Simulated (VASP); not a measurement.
# Cd16Te13Se3 (CdSe0.19Te0.81, zincblende) (P1) in VASP: single point with PBE+D3(BJ)

Aim: the single point of Cd16Te13Se3 (CdSe0.19Te0.81, zincblende) with PBE+D3(BJ).

All numbers are computed with VASP 6.6.1; they aren't measurements. Logs are shortened: lines on timing, memory, paths and dates and some standing lists are left out, and cuts for length are marked.

**1. The cell of the first run**

The typed cell holds 32 atoms: a = 6.392 Å, b = 12.926 Å, c = 12.938 Å, α = 90.00°, β = 90.00°, γ = 90.00°.

**2. Single point, PBE+D3(BJ)**

INCAR reads:

```
SYSTEM = Cd16Te13Se3
ALGO     = Normal         ! electronic algorithm
EDIFF    = 1E-6           ! SCF threshold, eV
ENCUT    = 520            ! plane-wave cutoff, eV
GGA      = PE             ! functional
ISIF     = 2              ! what is computed and relaxed
ISMEAR   = -1             ! smearing method
IVDW     = 12             ! dispersion correction
LASPH    = .True.         ! aspherical terms in the spheres
LCHARG   = .False.        ! write CHGCAR
LREAL    = Auto         
LWAVE    = .False.        ! write WAVECAR
NBANDS   = 166            ! bands
NELM     = 60             ! most SCF steps
PREC     = Accurate       ! precision mode
SIGMA    = 0.01           ! smearing width, eV
```

KPOINTS reads:

```
k-points
0
Gamma
  3 1 1
  0 0 0
```

POSCAR reads:

```
Cd16Te13Se3
1.0
    6.3918930000     -0.0000010000     -0.0000660000
   -0.0000100000     12.9261370000     -0.0004320000
   -0.0001430000     -0.0004280000     12.9376980000
Se Cd Te
3 16 13
Direct
    0.2507500000      0.3783100000      0.6280600000
    0.7502400000      0.6244800000      0.1204700000
    0.2507500000      0.6221500000      0.8772000000
    0.0017000000      0.9984500000      0.9991300000
    0.0014000000      0.2527600000      0.2502100000
    0.4957600000      0.9985900000      0.2499800000
    0.5021400000      0.2526100000      0.9992900000
    0.9982900000      0.9990100000      0.5006500000
    0.0087800000      0.2584200000      0.7456700000
    0.5061600000      0.9989100000      0.7512100000
    0.4882600000      0.2589100000      0.5068600000
    0.9985300000      0.5107500000      0.9990000000
    0.9874700000      0.7418100000      0.2435100000
    0.5165200000      0.5064800000      0.2439900000
    0.4987300000      0.7368800000      0.9988400000
    0.0117600000      0.4950100000      0.5061900000
    0.0125300000      0.7417800000      0.7572300000
    0.4765400000      0.5008000000      0.7518100000
    0.5019100000      0.7478100000      0.5007000000
    0.2514700000      0.1274600000      0.3775800000
    0.2501200000      0.3812400000      0.1233000000
    0.7505300000      0.1250800000      0.1251000000
    0.7491400000      0.3778600000      0.3769700000
    0.2496800000      0.1271900000      0.8731200000
    0.7502900000      0.1292300000      0.6253700000
    0.7504900000      0.3810200000      0.8736000000
    0.2495400000      0.6225600000      0.3733900000
    0.2509000000      0.8684300000      0.1230100000
    0.7514100000      0.8720400000      0.3730600000
    0.2494600000      0.8723100000      0.6277600000
    0.7502300000      0.6211000000      0.6291500000
    0.7499600000      0.8684600000      0.8771100000
```

Potentials or basis: VASP PAW PBE potentials, release 64 (Se, Cd, Te).

Command:

```console
$ cat potpaw_PBE.64/Se/POTCAR potpaw_PBE.64/Cd/POTCAR potpaw_PBE.64/Te/POTCAR > POTCAR
$ mpirun -np 1 vasp_std > vasp.out
```

OUTCAR:

```text
SYSTEM = Cd16Te13Se3
   EDIFF = 1E-6
   ENCUT = 520
   GGA = PE
   ISIF = 2
   ISMEAR = -1
   IVDW = 12
   LASPH = .True.
   LREAL = Auto
   NELM = 60
   PREC = Accurate
 IVDW          = 12

 ion  position               nearest neighbor table
   1  0.251  0.378  0.628-  16 2.66   9 2.67  11 2.67  18 2.67
   2  0.750  0.624  0.120-  14 2.67  13 2.67  12 2.67  15 2.68
   3  0.251  0.622  0.877-  17 2.67  12 2.68  18 2.68  15 2.68
   4  0.002  0.998  0.999-  32 2.81  22 2.81  28 2.82  24 2.82
   5  0.001  0.253  0.250-  20 2.81  23 2.81  22 2.81  21 2.83
   6  0.496  0.999  0.250-  29 2.81  22 2.82  20 2.82  28 2.82
[... 24 lines left out ...]
  31  0.750  0.621  0.629-  19 2.82  16 2.83  17 2.83  18 2.83
  32  0.750  0.868  0.877-  17 2.81   4 2.81  10 2.82  15 2.82

  LATTYP: Found a simple monoclinic cell.
 ALAT       =    12.9261370072
 B/A-ratio  =     0.4944936756
 C/A-ratio  =     2.2365276269
 COS(beta)  =    -0.8942731302

  Lattice vectors:

 A1 = (  -0.0000100000,  12.9261370000,  -0.0004320000)
 A2 = (  -6.3918930000,   0.0000010000,   0.0000660000)
 A3 = (  -0.0001230000, -25.8527020000,  12.9385620000)

Analysis of symmetry for initial positions (statically):
=====================================================================
 Subroutine PRICEL returns:
 Original cell was already a primitive cell.

 Routine SETGRP: Setting up the symmetry group for a
 simple monoclinic supercell.

 Subroutine GETGRP returns: Found  1 space group operations
 (whereof  1 operations were pure point group operations)
 out of a pool of  4 trial point group operations.

The static configuration has the point symmetry C_1 .

Analysis of symmetry for dynamics (positions and initial velocities):
=====================================================================
 Subroutine PRICEL returns:
 Original cell was already a primitive cell.

 Routine SETGRP: Setting up the symmetry group for a
 simple monoclinic supercell.

 Subroutine GETGRP returns: Found  1 space group operations
 (whereof  1 operations were pure point group operations)
 out of a pool of  4 trial point group operations.

The dynamic configuration has the point symmetry C_1 .

 Subroutine INISYM returns: Found  1 space group operations
 (whereof  1 operations are pure point group operations),
 and found     1 'primitive' translations

----------------------------------------------------------------------------------------

                                     Primitive cell

  volume of cell :    1068.9448

  direct lattice vectors                    reciprocal lattice vectors
     6.391893000 -0.000001000 -0.000066000     0.156448176  0.000000121  0.000001729
    -0.000010000 12.926137000 -0.000432000     0.000000012  0.077362634  0.000002559
    -0.000143000 -0.000428000 12.937698000     0.000000798  0.000002583  0.077293503

  length of vectors
     6.391893000 12.926137007 12.937698008     0.156448176  0.077362634  0.077293503

  position of ions in fractional coordinates (direct lattice)
     0.250750000  0.378310000  0.628060000
     0.750240000  0.624480000  0.120470000
     0.250750000  0.622150000  0.877200000
     0.001700000  0.998450000  0.999130000
     0.001400000  0.252760000  0.250210000
     0.495760000  0.998590000  0.249980000
[... 24 lines left out ...]
     0.750230000  0.621100000  0.629150000
     0.749960000  0.868460000  0.877110000

  ion indices of the primitive-cell ions
   primitive index   ion index
                 1           1
                 2           2
                 3           3
                 4           4
                 5           5
                 6           6
[... 24 lines left out ...]
                31          31
                32          32

----------------------------------------------------------------------------------------

 KPOINTS: k-points

Automatic generation of k-mesh.
 Grid dimensions read from file:
 generate k-points for:    3    1    1

 Generating k-lattice:

  Cartesian coordinates                     Fractional coordinates (reciprocal lattice)
     0.052149392  0.000000040  0.000000576     0.333333333  0.000000000 -0.000000000
     0.000000012  0.077362634  0.000002559     0.000000000  1.000000000 -0.000000000
     0.000000798  0.000002583  0.077293503     0.000000000  0.000000000  1.000000000

  Length of vectors
     0.052149392  0.077362634  0.077293503

  Shift w.r.t. Gamma in fractional coordinates (k-lattice)
     0.000000000  0.000000000  0.000000000

 Subroutine IBZKPT returns following result:
 ===========================================

 Found      2 irreducible k-points:

 Following reciprocal coordinates:
            Coordinates               Weight
  0.000000  0.000000  0.000000      1.000000
  0.333333  0.000000  0.000000      2.000000
   k-points           NKPTS =      2   k-points in BZ     NKDIM =      2   number of bands    NBANDS=    166
   number of dos      NEDOS =    301   number of ions     NIONS =     32
   total plane-waves  NPLWV = 442368
   dimension x,y,z NGX =    48 NGY =   96 NGZ =   96
   dimension x,y,z NGXF=    96 NGYF=  192 NGZF=  192
   ions per type =               3  16  13
   NGX,Y,Z   is equivalent  to a cutoff of  12.48, 12.35, 12.34 a.u.
   NGXF,Y,Z  is equivalent  to a cutoff of  24.97, 24.69, 24.67 a.u.
 SYSTEM =  Cd16Te13Se3
   PREC   = accura    normal or accurate (medium, high low for compatibility)
   ISTART =      0    job   : 0-new  1-cont  2-samecut
   ICHARG =      2    charge: 1-file 2-atom 10-const
   ISPIN  =      1    spin polarized calculation?
   LNONCOLLINEAR =      F non collinear calculations
   LSORBIT =      F    spin-orbit coupling
   LASPH  =      T    aspherical Exc in radial PAW
   ENCUT  =  520.0 eV  38.22 Ry    6.18 a.u.  11.88 24.03 24.06*2*pi/ulx,y,z
   NELM   =     60;   NELMIN=  2; NELMDL= -5     # of ELM steps
   EDIFF  = 0.1E-05   stopping-criterion for ELM
   LREAL  =      T    real-space projection
   EDIFFG = 0.1E-04   stopping-criterion for IOM
   NSW    =      0    number of steps for IOM
   IBRION =     -1    ionic relax: 0-MD 1-quasi-New 2-CG
   NFREE  =      0    steps in history (QN), initial steepest desc. (CG)
   ISIF   =      2    stress and relaxation
   ISYM   =      2    0-nonsym 1-usesym 2-fastsym
   POTIM  = 0.5000    time-step for ionic-motion
   TEBEG  =    0.0;   TEEND  =   0.0 temperature during run
   PSTRESS=    0.0 pullay stress
   NELECT =     288.0000    total number of electrons
   NUPDOWN=      -1.0000    fix difference up-down
   EMIN   =  10.00;   EMAX   =-10.00  energy-range for DOS
   EFERMI =   0.00;   METHOD = LEGACY
   ISMEAR =    -1;   SIGMA  =   0.01  broadening in eV -4-tet -1-fermi 0-gaus
   EFERMI_NEDOS =   21; number of points for ismear=-14 and -15
   IALGO  =     38    algorithm
   IMIX   =      4    mixing-type and parameters
     AMIX     =   0.40;   BMIX     =  1.00
     AMIX_MAG =   1.60;   BMIX_MAG =  1.00
  volume/ion in A,a.u.               =      33.40       225.42
  Fermi-wavevector in a.u.,A,eV,Ry     =   1.057354  1.998110 15.211290  1.117998
  Thomas-Fermi vector in A             =   2.192624
   LORBIT       =      0    0 simple, 1 ext, 2 COOP (PROOUT), +10 PAW based schemes
   GGA     = PE    functional components
   LHFCALC =     F    Hartree Fock is set to
   AEXX    =    0.0000 exact exchange contribution
   IVDW    =    12    specifies the selected vdW correction
   LEPSILON=     F    determine dielectric tensor
   LRPA    =     F    only Hartree local field effects (RPA)
 non-spin polarized calculation
  energy-cutoff  :      520.00
  volume of cell :     1068.94
 maximum number of plane-waves:     28794
 NGX is ok and might be reduce to    48
   NGX = 23   NGY = 49   NGZ = 49

 number of electron     288.0000008 magnetization

 Free energy of the ion-electron system (eV)
  ---------------------------------------------------
  ext. energy  EPLUGINS =         0.00000000
  ---------------------------------------------------
  free energy    TOTEN  =       -78.18477680 eV

  energy without entropy =      -78.18477680  energy(sigma->0) =      -78.18477680

 E-fermi :   2.2843     XC(G=0):  -8.5675

 val. band max:        2.0276205171   @ k =   0.0000   0.0000   0.0000
 cond. band min:       2.6472049386   @ k =   0.0000   0.0000   0.0000
 fundamental gap:      0.6195844215
 Fermi energy:         2.2842894129

 k-point     1 :       0.0000    0.0000    0.0000
  band No.  band energies     occupation
      1     -10.4942      2.00000
      2     -10.4436      2.00000
      3     -10.3702      2.00000
      4      -8.9621      2.00000
      5      -8.7669      2.00000
      6      -8.7578      2.00000
[... 148 lines left out ...]
    155       5.0697      0.00000
    156       5.1235      0.00000

 k-point     2 :       0.3333    0.0000    0.0000
  band No.  band energies     occupation
      1     -10.4678      2.00000
      2     -10.4346      2.00000
      3     -10.3894      2.00000
      4      -8.8532      2.00000
      5      -8.7033      2.00000
      6      -8.7000      2.00000
[... 148 lines left out ...]
    155       5.2583      0.00000
    156       5.4430      0.00000
 [bands above 156 left out]

------------------------ aborting loop because EDIFF is reached ----------------------------------------

 Edisp (eV)  -10.61883

 E8    (eV) :    -4.7271

  FORCE on cell =-STRESS in cart. coord.  units (eV):
  Direction    XX          YY          ZZ          XY          YZ          ZX
  --------------------------------------------------------------------------------------
  -------------------------------------------------------------------------------------
  Total       1.01617     0.99732     1.00647    -0.00586     0.00139    -0.00604
  in kB       1.52308     1.49483     1.50854    -0.00878     0.00209    -0.00905
  external pressure =        1.51 kB  Pullay stress =        0.00 kB

 VOLUME and BASIS-vectors are now :
 -----------------------------------------------------------------------------
  energy-cutoff  :      520.00
  volume of cell :     1068.94
      direct lattice vectors                 reciprocal lattice vectors
     6.391893000 -0.000001000 -0.000066000     0.156448176  0.000000121  0.000001729
    -0.000010000 12.926137000 -0.000432000     0.000000012  0.077362634  0.000002559
    -0.000143000 -0.000428000 12.937698000     0.000000798  0.000002583  0.077293503

 POSITION                                       TOTAL-FORCE (eV/Angst)
 -----------------------------------------------------------------------------------
      1.60267      4.88982      8.12547         0.003289     -0.001417      0.003149
      4.79543      8.07206      1.55829        -0.000331     -0.005668     -0.002619
      1.60264      8.04162     11.34866         0.005554      0.000452      0.006914
      0.01071     12.90567     12.92601        -0.000564      0.001056     -0.000068
      0.00891      3.26710      3.23703         0.000571     -0.000167     -0.002008
      3.16880     12.90780      3.23370        -0.001207      0.001055     -0.001288
[... 24 lines left out ...]
      4.79529      8.02815      8.13943         0.002114      0.001683     -0.000532
      4.79353     11.22546     11.34736        -0.001174      0.001289     -0.000969
 -----------------------------------------------------------------------------------
    total drift:                                0.005724     -0.001545      0.008746

  FREE ENERGIE OF THE ION-ELECTRON SYSTEM (eV)
  ---------------------------------------------------
  free  energy   TOTEN  =       -88.8036098235 eV

  energy  without entropy=      -88.8036098235  energy(sigma->0) =      -88.80360982
```

Wall time 8.6 min (1 thread of Intel Xeon Platinum 8259CL at 2.50GHz (Skylake/Cascade Lake), shared host); peak memory 0.96 GiB.

What came out:

```yaml
Free_energy: -88.8036 eV
Pressure: 0.2 GPa
Largest_force: 0.013 eV/Å
Band_gap_on_the_k_mesh: 0.62 eV, direct
Dispersion_energy_per_atom: -0.332 eV
```

Forces on the atoms (eV/Å):
```
Se   0.003 -0.001  0.003
Se   0.000 -0.006 -0.003
Se   0.006  0.000  0.007
Cd  -0.001  0.001  0.000
Cd   0.001  0.000 -0.002
Cd  -0.001  0.001 -0.001
Cd  -0.001  0.001  0.000
Cd   0.001  0.000  0.000
Cd  -0.006 -0.008  0.007
Cd   0.000  0.001 -0.001
Cd   0.004 -0.005 -0.005
Cd  -0.001 -0.013  0.002
Cd   0.007  0.004  0.005
Cd  -0.006 -0.006  0.006
Cd  -0.003  0.012 -0.001
Cd  -0.005  0.007 -0.008
Cd  -0.007  0.005 -0.008
Cd   0.011  0.002 -0.001
Cd  -0.001  0.000  0.000
Te   0.000  0.004  0.004
Te  -0.001 -0.002  0.002
Te   0.000  0.001  0.000
Te  -0.002  0.004  0.002
Te   0.000  0.004 -0.004
Te  -0.001  0.002 -0.004
Te   0.002  0.000  0.001
Te  -0.002 -0.004 -0.002
Te   0.002  0.002 -0.001
Te   0.003 -0.005 -0.003
Te  -0.002 -0.003  0.004
Te   0.002  0.002 -0.001
Te  -0.001  0.001 -0.001
```

Levels at points of the mesh, in eV from the valence-band top:
```tsv
k point	band 140	band 141	band 142	band 143	band 144	band 145	band 146	band 147	band 148	band 149
(0.00, 0.00, 0.00)	-0.77	-0.75	-0.03	-0.01	0.00	0.62	2.59	2.66	2.69	2.74
```

Caveat: the k points lie up to 0.49 Å⁻¹ apart; spin-orbit coupling is left out, which moves the levels of the heavy elements.
